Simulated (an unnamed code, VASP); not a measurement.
# Cross-check of HgF2 between VASP and the unnamed code

One calculation is typed for both programs; each brings its own data sets and cutoff. How far apart do they land?

Method: plane waves, with VASP 6.6.1 beside it; single point at LDA, in the unnamed code.

The database entry behind the starting cell differs from later determinations by our own check (an entry of 1933 in kX units), so it need not match the best structure at ambient conditions.

## (1) The structure

Symmetry: Fm-3m, No. 225, cubic system. Conventional cell: a = 5.540 Å, b = 5.540 Å, c = 5.540 Å, α = 90.00°, β = 90.00°, γ = 90.00°. Nearest to Hg lie 8 F at 2.40 Å. F has 4 Hg at 2.40 Å nearest. Farther neighbours and most contacts between anions are not listed.

Coordinates:

```xyz
3
Lattice="0.0000 2.7700 2.7700 2.7700 0.0000 2.7700 2.7700 2.7700 0.0000" Properties=species:S:1:pos:R:3 pbc="T T T"
Hg    0.0000    0.0000    0.0000
F     4.1550    4.1550    4.1550
F     1.3850    1.3850    1.3850
```

## (2) VASP: single point, LDA

With cell and atoms fixed, the geometry can't cause a difference; cores, projectors, grids and the points listed under the comparison can.

Lines of VASP's logs that name or quote its potential files are left out.

INCAR reads:

```
SYSTEM = HgF2
PREC = Accurate
ENCUT = 520
EDIFF = 1E-07
NELM = 100
ISMEAR = 0
SIGMA = 0.01
LREAL = .FALSE.
ALGO = Normal
GGA = CA
NBANDS = 19
LORBIT = 11
LWAVE = .FALSE.
LCHARG = .FALSE.
KPAR = 2
```

POSCAR reads:

```
HgF2
1.0
    0.0000000000      2.7700000000      2.7700000000
    2.7700000000      0.0000000000      2.7700000000
    2.7700000000      2.7700000000      0.0000000000
Hg F
1 2
Direct
    0.0000000000      0.0000000000      0.0000000000
    0.7500000000      0.7500000000      0.7500000000
    0.2500000000      0.2500000000      0.2500000000
```

KPOINTS reads:

```
Automatic mesh
0
Gamma
6 6 6
0 0 0
```

PAW data sets: Hg and F (PBE family, release 64).

Launch:

```console
$ mpirun -np 2 vasp_std
```

Numbers of over 12 decimals in the logs are rounded to 6 here.

The program printed:

```text
[banner, memory and clock lines left out]
running    2 mpi-ranks, on    1 nodes
 distrk:  each k-point on    1 cores,    2 groups
 distr:  one band on    1 cores,    1 groups

 POSCAR found type information on POSCAR HgF
 POSCAR found :  2 types and       3 ions
|                                                                             |
|               ----> ADVICE to this user running VASP <----                  |
|                                                                             |
|     You enforced a specific xc type in the INCAR file but a different       |
|     [... a line on the potential file left out ...]
|     I HOPE YOU KNOW WHAT YOU ARE DOING!                                     |
|                                                                             |

 LDA part: xc-table for (Slater(with rela. corr.)+CA(PZ))
 , standard interpolation
 POSCAR, INCAR and KPOINTS ok, starting setup
 FFT: planning ... GRIDC
 FFT: planning ... GRID_SOFT
 FFT: planning ... GRID
 WAVECAR not read
 entering main loop
       N       E                     dE             d eps       ncg     rms          rms(c)
DAV:   1     0.202916363314E+03    0.20292E+03   -0.15140E+04   616   0.136E+03
DAV:   2    -0.210627314357E+01   -0.20502E+03   -0.19665E+03   641   0.350E+02
DAV:   3    -0.113715955254E+02   -0.92653E+01   -0.92305E+01   665   0.798E+01
DAV:   4    -0.114171110470E+02   -0.45516E-01   -0.45513E-01   671   0.589E+00
DAV:   5    -0.114172742378E+02   -0.16319E-03   -0.16319E-03   665   0.323E-01    0.968E+00
DAV:   6    -0.100243930997E+02    0.13929E+01   -0.37392E+00   774   0.295E+01    0.809E+00
DAV:   7    -0.999179159794E+01    0.32602E-01   -0.44948E-01   623   0.671E+00    0.499E+00
DAV:   8    -0.995986961537E+01    0.31922E-01   -0.14820E-01   638   0.359E+00    0.650E-01
DAV:   9    -0.995355140222E+01    0.63182E-02   -0.21134E-02   665   0.157E+00    0.145E-01
DAV:  10    -0.995348125245E+01    0.70150E-04   -0.22591E-03   635   0.582E-01    0.920E-02
DAV:  11    -0.995349056197E+01   -0.93095E-05   -0.94051E-05   674   0.115E-01    0.400E-02
DAV:  12    -0.995349440250E+01   -0.38405E-05   -0.11318E-05   629   0.489E-02    0.873E-03
DAV:  13    -0.995349441114E+01   -0.86438E-08   -0.49156E-06   668   0.202E-02    0.437E-03
DAV:  14    -0.995349429564E+01    0.11550E-06   -0.52734E-07   653   0.608E-03    0.203E-03
DAV:  15    -0.995349429440E+01    0.12406E-08   -0.11120E-08   337   0.121E-03
   1 F= -.99534943E+01 E0= -.99534943E+01  d E =-.139281E-74
```

From OUTCAR (step 2):

```text
ion  position               nearest neighbor table
   1  0.000  0.000  0.000-   2 2.40   3 2.40   2 2.40   2 2.40   2 2.40   3 2.40   3 2.40   3 2.40

  LATTYP: Found a face centered cubic cell.
 ALAT       =     5.5400000000

 Subroutine GETGRP returns: Found 48 space group operations
 (whereof 48 operations were pure point group operations)

The static configuration has the point symmetry O_h .

 Found     16 irreducible k-points:

   k-points           NKPTS =     16   k-points in BZ     NKDIM =     16   number of bands    NBANDS=     19

   dimension x,y,z NGX =    30 NGY =   30 NGZ =   30
   dimension x,y,z NGXF=    60 NGYF=   60 NGZF=   60

   ENCUT  =  520.0 eV  38.22 Ry    6.18 a.u.   7.28  7.28  7.28*2*pi/ulx,y,z

   NELECT =      26.0000    total number of electrons

 k-points in reciprocal lattice and weights: Automatic mesh
   0.00000000  0.00000000  0.00000000       0.005
   0.16666667  0.00000000  0.00000000       0.037
   0.33333333  0.00000000  0.00000000       0.037
   0.50000000  0.00000000  0.00000000       0.019
   0.16666667  0.16666667  0.00000000       0.028
   0.33333333  0.16666667  0.00000000       0.111
   0.50000000  0.16666667  0.00000000       0.111
  -0.33333333  0.16666667  0.00000000       0.111
  -0.16666667  0.16666667  0.00000000       0.056
[...]
-0.33333333  0.33333333  0.16666667       0.111
  -0.33333333  0.50000000  0.16666667       0.056

 average (electrostatic) potential at core
       1 -40.9525       2 -77.9860       3 -77.9860

 E-fermi :  -1.1835

 k-point     1 :       0.0000    0.0000    0.0000
  band No.  band energies     occupation
    ...
      9      -2.8682      2.00000
     10      -2.8682      2.00000
     11      -1.3111      2.00000
     12      -1.3111      2.00000
     13      -1.3111      2.00000
     14      -0.6290      0.00000
     15      10.1693      0.00000
     16      10.1693      0.00000
     17      10.1693      0.00000
     18      13.7426      0.00000
    ...

 k-point     2 :       0.1667    0.0000    0.0000
  band No.  band energies     occupation
    ...
      9      -2.9239      2.00000
     10      -2.9239      2.00000
     11      -1.7250      2.00000
     12      -1.3825      2.00000
     13      -1.3825      2.00000
     14       0.5067      0.00000
     15       8.7643      0.00000
     16      10.5326      0.00000
     17      10.5326      0.00000
     18      15.6469      0.00000
    ...

 k-point     3 :       0.3333    0.0000    0.0000
  band No.  band energies     occupation
    ...
      9      -3.2743      2.00000
     10      -3.2743      2.00000
     11      -2.8131      2.00000
     12      -1.4325      2.00000
     13      -1.4325      2.00000
     14       2.2444      0.00000
     15       7.2531      0.00000
     16      11.3205      0.00000
     17      11.3205      0.00000
     18      16.3494      0.00000
    ...

  Total       -1.1050884     -1.1050884     -1.1050884      0.0000000      0.0000000      0.0000000
  in kB      -41.6522339    -41.6522339    -41.6522339      0.0000000      0.0000000      0.0000000
  external PRESSURE =     -41.6522339 kB  Pullay stress =       0.0000000 kB

  energy-cutoff  :      520.00
  volume of cell :       42.51
      direct lattice vectors                 reciprocal lattice vectors
     0.000000000  2.770000000  2.770000000    -0.180505415  0.180505415  0.180505415
     2.770000000  0.000000000  2.770000000     0.180505415 -0.180505415  0.180505415
     2.770000000  2.770000000  0.000000000     0.180505415  0.180505415 -0.180505415

 POSITION                                       TOTAL-FORCE (eV/Angst)
 -----------------------------------------------------------------------------------
      0.00000      0.00000      0.00000        -0.000000      0.000000      0.000000
      4.15500      4.15500      4.15500        -0.000000     -0.000000     -0.000000
      1.38500      1.38500      1.38500         0.000000      0.000000      0.000000
 -----------------------------------------------------------------------------------
    total drift:                                0.000000     -0.000000      0.000000

  FREE ENERGIE OF THE ION-ELECTRON SYSTEM (eV)
  ---------------------------------------------------
  free  energy   TOTEN  =        -9.9534942944 eV

  energy  without entropy=       -9.9534942944  energy(sigma->0) =       -9.95349429

 total charge
# of ion       s       p       d       tot
------------------------------------------
    1        0.382   0.231   9.578  10.191
    2        1.736   4.263   0.000   5.998
    3        1.736   4.263   0.000   5.998
--------------------------------------------------
tot          3.853   8.756   9.578  22.187

[... 3 further parts left out ...]
```

The PAW data sets were made with PBE, though LDA sets exist; this is a small mismatch.

## (3) the unnamed code: single point, LDA

The unnamed code runs on its default PAW (the set named soft_2) files.

The same cell, functional (in two slightly different forms), mesh and smearing now go to the unnamed code, which takes its cutoff from its data sets.

input.yaml reads:

```yaml
crystal:
  lattice:
    - [0.0, 2.77, 2.77]
    - [2.77, 0.0, 2.77]
    - [2.77, 2.77, 0.0]
  atoms:
    - { symbol: Hg, position: [0.0, 0.0, 0.0] }
    - { symbol: F, position: [0.75, 0.75, 0.75] }
    - { symbol: F, position: [0.25, 0.25, 0.25] }
hamiltonian:
  xc: lda
  pseudopotentials: { kind: paw }
kpoints:
  mp_grid: { grid: [6, 6, 6] }
scf:
  occupations: { method: gaussian, width: 0.01 }
  n_extra_bands: 4
output:
  forces: true
  stress: true
  eigenvalues: true
```

Launch:

```console
$ dft run input.yaml --threads 2 --pin off --max-ram 4608MiB --backend cpu --events-out ev --progress --plain --runs-dir out
```

The program printed:

```text
scf.n_extra_bands = 4 over 17 filled bands (N_el = 34.0): the run solves 21 bands
Engine: dft, aarch64-unknown-linux-gnu
Pseudopotentials: kind: paw
Pseudopotential: Hg, paw, valence charge 20, recommended cutoff 420 eV (normal), Hg.paw
Pseudopotential: F, paw, valence charge 7, recommended cutoff 420 eV (normal), F.paw
Functional definition: SPW92
  exchange = slater_x
  correlation = pw_c
Crystal: 3 atoms, lattice volume = 42.508 Å³
Basis set: ecut = 420 eV, 869 PW (Γ)
Bands: 21, of which v1, the nominal top of the filled ones, is band 17 counted from 1 (16 counted from 0)
Symmetry: 48 space group operations
Space group: Fm-3m (ITA 225), of the structure as read, at distance tolerance 3.5e-5 Å
k-points: 16 of 216
Non-local potential: Hg, projectors of the file, l = 0: 3, l = 1: 2, l = 2: 2, l = 3: 1
Non-local potential: F, projectors of the file, l = 0: 2, l = 1: 2, l = 2: 1
PAW form: soft (Blöchl's): semilocal exchange-correlation on the pseudo side does not see the compensation charge
PAW frozen core: Hg, regenerated for the run's functional, and the local potential with it (the file was generated under x = pbe(κ = 0.804, μ = 0.219515), c = pbe(β = 0.066725))
PAW frozen core: F, regenerated for the run's functional, and the local potential with it (the file was generated under x = pbe(κ = 0.804, μ = 0.219515), c = pbe(β = 0.066725))
PAW one-centre angular grid: Hg, 590 points (default); XC on 64 Gauss nodes
PAW one-centre angular grid: F, 110 points (default); XC on 64 Gauss nodes
Initial density: superposition of atomic densities (neutral atoms: chi_scale 0, normalization atom), corrected by the library's trained network
Initial wavefunctions: pseudopotential atomic-orbital guess
Functional: x = slater, c = lda
SCF iter   1: F=—  HF=-15108.584051 eV  |F-HF|=—  |Δ(HF+E_count)|=         —  Δρ=2.24e-2  dr2=1.53e-1  ethr=1.77e-3  ⟨swp⟩=5.0  Hψ=1420  notcnv=0
preconditioner: auto → none  [insulator: Δε(μ)=0.495 eV  Ē_g=14.551 eV  σ=0.010 eV  W_gap=1.00  n_scr=14 (ndim 8)  ℏωp=29.0 eV  f_vac=0.141  D(μ)=0.00/eV (n_scr^D=0)  ε∞_Penn≈5.0]
SCF iter   2: F=—  HF=-15108.557551 eV  |F-HF|=—  |Δ(HF+E_count)|=   2.65e-2  Δρ=1.46e-2  dr2=5.38e-2  ethr=4.51e-4  ⟨swp⟩=2.0  Hψ=736  notcnv=0
SCF iter   3: F=—  HF=-15108.542175 eV  |F-HF|=—  |Δ(HF+E_count)|=   1.54e-2  Δρ=2.06e-3  dr2=8.75e-4  ethr=1.58e-4  ⟨swp⟩=2.0  Hψ=593  notcnv=0
SCF iter   4: F=—  HF=-15108.541876 eV  |F-HF|=—  |Δ(HF+E_count)|=   3.00e-4  Δρ=7.51e-4  dr2=7.36e-5  ethr=2.57e-6  ⟨swp⟩=1.1  Hψ=434  notcnv=0
SCF iter   5: F=—  HF=-15108.541839 eV  |F-HF|=—  |Δ(HF+E_count)|=   3.69e-5  Δρ=2.14e-5  dr2=1.06e-7  ethr=2.16e-7  ⟨swp⟩=2.0  Hψ=608  notcnv=0
SCF iter   6: F=-15108.541839 eV  HF=-15108.541839 eV  |F-HF|=5.60e-10  |Δ(HF+E_count)|=   1.11e-8  Δρ=2.82e-6  dr2=1.74e-9  ethr=2.94e-10  ⟨swp⟩=4.6  Hψ=1142  notcnv=0
SCF 1 converged in 6 iterations: F = -15108.541839 eV  dr2 = 1.74e-9
  greatest PAW one-centre occupation: 1.000 electrons in one spin orbital (limit 2), on the Hg atom at site 0 (counted from 0), in its partial waves of l = 0
SCF converged after 6 iterations
Free energy (F): -15108.541839 eV
Harris-Foulkes:  -15108.541839 eV  (|F-HF|=5.60e-10)
Internal energy: -15108.541839 eV  (E = F + TS)
E sigma→0 (E₀):  -15108.541839 eV
Fermi energy:    6.910347 eV
--- Per-component energies (eV) ---
  E_band       = -498.690674
  E_kinetic    = 1008.688460
  E_local      = -3822.232452  (includes V_loc(G=0)·N_el)
  E_nonlocal   = 236.683164
  E_hartree    = 1558.108509
  E_xc         = -371.093022
  E_vxc        = -458.946501  (∫ρ·V_xc dr)
  E_paw        = -10029.738776  (= ΣΔE_a)
  E_vpaw       = -579.104445  (= ΣTr[D̂ρ^β])
  E_aug_tail   = 0.004940  (compensation charges beyond the density's cutoff)
  E_ewald      = -3689.765260
  E_core_change = 0.802596  (= ΣΔE_core)
  E_smearing   = -0.000000  (= −TS)
  E_closure    = -0.000000  (closes the sum)
  Σ components = -15108.541839   (vs F -15108.541839, Δ=0.00e0)
--- Forces (eV/Å), atoms counted from 1 ---
  atom   1  Hg    -0.00000000     0.00000000     0.00000000
  atom   2  F      0.00000000    -0.00000000     0.00000000
  atom   3  F      0.00000000    -0.00000000     0.00000000
  max |Σ_I F_I| component: 2.31e-17 eV/Å
--- Stress (GPa, compression-positive) ---
       -5.027319       0.000000      -0.000000
       -0.000000      -5.027319       0.000000
        0.000000       0.000000      -5.027319
  P = ⅓ Tr σ = -5.0273 GPa (-50.273 kbar)
--- Band table (eV; the first three rows and the last of 16) ---
  k-point 0: bands = [... 13 lower, 5.0108, 6.5627, 6.5627, 6.5627, 7.2578, 18.0489, 18.0489, 18.0489]
  k-point 1: bands = [... 13 lower, 4.9564, 6.1512, 6.4921, 6.4921, 8.3880, 16.6449, 18.4134, 18.4134]
  k-point 2: bands = [... 13 lower, 4.6077, 5.0658, 6.4427, 6.4427, 10.1180, 15.1361, 19.2033, 19.2033]
  k-point 15: bands = [... 13 lower, 4.3905, 5.3646, 5.6349, 6.3833, 11.6531, 15.9486, 17.1540, 18.0051]
```

Elapsed: 0.72 s, on 2 threads of Arm Neoverse V2, shared host; peak memory 0.27 GiB; 1 s of CPU time.

Reading the cycles: dr2 is the Hartree energy of the density residual (eV), the measure of convergence; HF is the Harris–Foulkes estimate of the energy, which meets the free energy F at convergence.

The run ends at a pressure of -5.03 GPa.

## (4) Differences

Known differences besides the PAW data sets themselves: the two LDA forms differ slightly; the data sets hold 34 valence electrons in the unnamed code (default PAW (the set named soft_2) files) and 26 in VASP; the cutoff is 420 eV in the unnamed code and 520 eV in VASP; the unnamed code makes its cores anew for this functional, VASP keeps those of its PBE data sets. Total energies have different zeros and are not compared.

The two programs side by side:

```csv
quantity,unnamed code,VASP,difference
pressure (GPa),-5.03,-4.17,-0.86
gap on the k mesh (eV),0.695,0.682,+0.013
```

The unnamed code's pressure holds a Pulay correction of 0.82 GPa; VASP's holds none.

## (5) Outcome

| Property | Result |
| --- | --- |
| difference in gap on the k mesh (single point, LDA) | 0.013 eV |
| difference in pressure (single point, LDA) | -0.86 GPa |

In words: The difference in pressure is -0.86 GPa (single point, LDA), within the 1 GPa picked in this series as the mark of a large difference. How closely two codes agree says nothing of how well the functional describes the real material.

[Lines on the potential files, build, host, timing and source positions are cut from VASP's logs without a mark.]

[Logs are printed without paths, hosts, clocks, repeated set-up lines and the standing remarks that a program may print on its own settings, such as how far it seeks lower states.]

[Hosts, paths, dates, database ids (printed as entryN), source tags and the programs' standing remarks are cut or masked in the printed files.]
